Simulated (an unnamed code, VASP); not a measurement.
# Cross-check of InP between VASP and the unnamed code, part 2 of 2

Wanted: the spread between two codes on one cell, functional and k mesh. The structure shown is the end of the unnamed-code relaxation below.

VASP 6.6.1 and the unnamed code.

So far. Step 3 (VASP: single point, PBE, pair 1): The run ends at a pressure of 0.22 GPa, with forces up to 5.0e-4 eV/Å.

## (6) VASP: single point, PBE, pair 2 (continued)

Level of this step: PBE; plane waves and PAW (P, In_d) (VASP).

Numbers of over 12 decimals in the logs are rounded to 6 here.

Parts of OUTCAR (step 6):

```text
  Total       -0.1544772     -0.1544772     -0.0215969     -0.1373096      0.0000000      0.0000000
  in kB       -4.6548665     -4.6548665     -0.6507813     -4.1375547      0.0000000      0.0000000
  external PRESSURE =      -3.3201714 kB  Pullay stress =       0.0000000 kB

 POSITION                                       TOTAL-FORCE (eV/Angst)
 -----------------------------------------------------------------------------------
      4.51449      4.51449      4.45203        -0.000000     -0.000000     -0.000823
      3.00966      3.00966      5.92490         0.000000      0.000000      0.000823
 -----------------------------------------------------------------------------------
    total drift:                                0.000000      0.000000      0.000049

  FREE ENERGIE OF THE ION-ELECTRON SYSTEM (eV)
  ---------------------------------------------------
  free  energy   TOTEN  =        -8.4072737138 eV

  energy  without entropy=       -8.4072737138  energy(sigma->0) =       -8.40727371

[... 1 part as in an earlier step ...]

[... 2 further parts left out ...]
[key lines of the parts left out:]
E-fermi :   4.8258
```

The run ends at a pressure of -0.33 GPa, with forces up to 8.2e-4 eV/Å.

## (7) Side by side

The two programs side by side:

```csv
quantity,unnamed code,VASP,difference
pressure (GPa),-0.27,-0.33,+0.06
gap on the k mesh (eV),0.385,0.384,+0.002
```

A gap on the mesh is an upper bound, since the band edges may lie between its points.

## (8) the unnamed code: relaxation, PBE

This run makes the geometry at which the two programs are then compared. The cell compared in this pair holds 53.41 Å³, against 53.17 Å³ for the pair before.

The structure compared here is the end of the unnamed-code relaxation.

Contents of input.yaml:

```yaml
crystal:
  lattice:
    - [0.03005937, 3.0093976696, 2.9648368327]
    - [3.0093976696, 0.03005937, 2.9648368327]
    - [3.0394570395, 3.0394570395, 0.0]
  atoms:
    - { symbol: P, position: [0.7508049357, 0.7508049357, 0.7491950643] }
    - { symbol: In, position: [-0.0008049357, -0.0008049357, 0.0008049357] }
  conventional_axes: [[0, 0, 1], [1, -1, 0], [1, 1, -1]]
kpoints:
  mp_grid: { grid: [20, 20, 20] }
hamiltonian:
  xc: pbe
  pseudopotentials: { kind: paw, paw: { folder: soft_1 } }
scf:
  occupations: { method: gaussian, width: 0.02 }
output:
  forces: true
  stress: true
  eigenvalues: true
relax:
  adjacent_minimum: "off"
  f_tol: 0.001
  max_steps: 60
  cell: { stress_tol: 0.01, fix: [a, angles] }
```

Launch:

```console
dft run input.yaml --threads 4 --pin off --max-ram 10240MiB --backend cpu --events-out ev --progress --plain --runs-dir out
```

The log of the run:

```text
[...]
Crystal: 2 atoms, lattice volume = 53.697 Å³
Basis set: ecut = 420 eV, 1037 PW (Γ), exchange–correlation on 60×60×60 points (8 copies of the dense FFT grid, shifted against one another)
Bands: 13, of which v1, the nominal top of the filled ones, is band 9 counted from 1 (8 counted from 0)
Symmetry: 4 space group operations
[...]
k-points: 1166 of 8000 (time reversal used)
[...]
--- Relaxed structure (3 steps of the walk, 3 accepted, 1 SCFs on fresh bases) ---
[...]
cell:  # Å, volume = 53.4076 Å³
    - [0.030116, 3.009341, 2.948991]
    - [3.009341, 0.030116, 2.948991]
    - [3.0394570395, 3.0394570395, -5.1258654429987357e-11]
  atoms:
    - { symbol: P, position: [0.751581, 0.751581, 0.748419] }
    - { symbol: In, position: [-0.00158069, -0.00158069, 0.00158069] }
[key lines of the parts left out:]
SCF converged after 7 iterations
Free energy (F): -6354.071644 eV
Fermi energy:    6.517538 eV
P = ⅓ Tr σ = -0.5352 GPa (-5.352 kbar)
```

Wall time 1.7 min (4 threads of Arm Neoverse V1, shared host); peak memory 1.2 GiB.

## (9) VASP: single point, PBE, pair 3

The same cell, functional, mesh and smearing now go to VASP, with its own data sets.

Contents of INCAR:

```
SYSTEM = InP
PREC = Accurate
ENCUT = 500
EDIFF = 1E-06
NELM = 120
ISMEAR = 0
SIGMA = 0.02
LREAL = .FALSE.
ALGO = Normal
GGA = PE
NBANDS = 15
LORBIT = 11
LWAVE = .FALSE.
LCHARG = .FALSE.
ISIF = 2
LASPH = .TRUE.
GGA_COMPAT = .FALSE.
EFERMI = MIDGAP
KPAR = 2
```

Contents of POSCAR:

```
InP
1.0
    0.0301160090      3.0093410305      2.9489910768
    3.0093410305      0.0301160090      2.9489910768
    3.0394570395      3.0394570395     -0.0000000001
P In
1 1
Direct
    0.7515806879      0.7515806879      0.7484193121
    0.9984193121      0.9984193121      0.0015806879
```

Contents of KPOINTS:

```
Automatic mesh
0
Gamma
20 20 20
0 0 0
```

The projector-augmented-wave data sets are P and In_d (PBE family, release 64).

Launch:

```console
mpirun -np 2 vasp_std
```

The log of the run:

```text
[... set-up lines as in an earlier step ...]
 entering main loop
       N       E                     dE             d eps       ncg     rms          rms(c)
DAV:   1     0.111631790647E+03    0.11163E+03   -0.82493E+03 35185   0.127E+03
DAV:   2    -0.102975208945E+01   -0.11266E+03   -0.10825E+03 37969   0.303E+02
DAV:   3    -0.858721137349E+01   -0.75575E+01   -0.75120E+01 45459   0.791E+01
DAV:   4    -0.879064953712E+01   -0.20344E+00   -0.20336E+00 44190   0.144E+01
[...]
DAV:  11    -0.840326820649E+01   -0.70745E-04   -0.72960E-05 41854   0.654E-02    0.176E-02
DAV:  12    -0.840327226809E+01   -0.40616E-05   -0.13849E-05 47783   0.551E-02    0.143E-02
DAV:  13    -0.840327263792E+01   -0.36982E-06   -0.96544E-07 31924   0.692E-03
   1 F= -.84032726E+01 E0= -.84032726E+01  d E =-.445125E-35
```

OUTCAR, selected parts (step 9):

```text
  Total       -0.2857391     -0.2857391     -0.0211990     -0.2692957      0.0000000      0.0000000
  in kB       -8.5719091     -8.5719091     -0.6359513     -8.0786195      0.0000000      0.0000000
  external PRESSURE =      -5.9265898 kB  Pullay stress =       0.0000000 kB

 POSITION                                       TOTAL-FORCE (eV/Angst)
 -----------------------------------------------------------------------------------
      4.55919      4.55919      4.43281        -0.000000     -0.000000     -0.001344
      3.03946      3.03946      5.88866         0.000000      0.000000      0.001344
 -----------------------------------------------------------------------------------
    total drift:                               -0.000000     -0.000000     -0.000001

  FREE ENERGIE OF THE ION-ELECTRON SYSTEM (eV)
  ---------------------------------------------------
  free  energy   TOTEN  =        -8.4032726379 eV

  energy  without entropy=       -8.4032726379  energy(sigma->0) =       -8.40327264

[... 1 part as in an earlier step ...]

[... 2 further parts left out ...]
[key lines of the parts left out:]
E-fermi :   4.7785
```

The run ends at a pressure of -0.59 GPa, with forces up to 0.0013 eV/Å.

## (10) Comparison

The two programs side by side:

```csv
quantity,unnamed code,VASP,difference
pressure (GPa),-0.54,-0.59,+0.06
gap on the k mesh (eV),0.333,0.331,+0.002
```

A gap on the mesh is an upper bound, since the band edges may lie between its points.

## (11) Outcome

| Item | Value |
| --- | --- |
| difference in gap on the k mesh (single point, PBE, pair 1) | 0.0021 eV |
| difference in gap on the k mesh (single point, PBE, pair 2) | 0.0018 eV |
| difference in gap on the k mesh (single point, PBE, pair 3) | 0.0018 eV |

In words: The difference in gap on the k mesh is 0.0021 eV (single point, PBE, pair 1), within the 0.08 eV picked in this series as the mark of a large difference. 2 further pairs of this series are not shown here. Such differences can come from data sets, numerical settings and the points named under the comparisons, not from the functional's error against experiment.

[Lines on the potential files, build, host, timing and source positions are cut from VASP's logs without a mark.]

[Logs are printed without paths, hosts, clocks, repeated set-up lines and the standing remarks that a program may print on its own settings, such as how far it seeks lower states.]

[Hosts, paths, dates, database ids (printed as entryN), source tags and the programs' standing remarks are cut or masked in the printed files.]

[VASP runs that did not converge can be left out without a line of their own.]
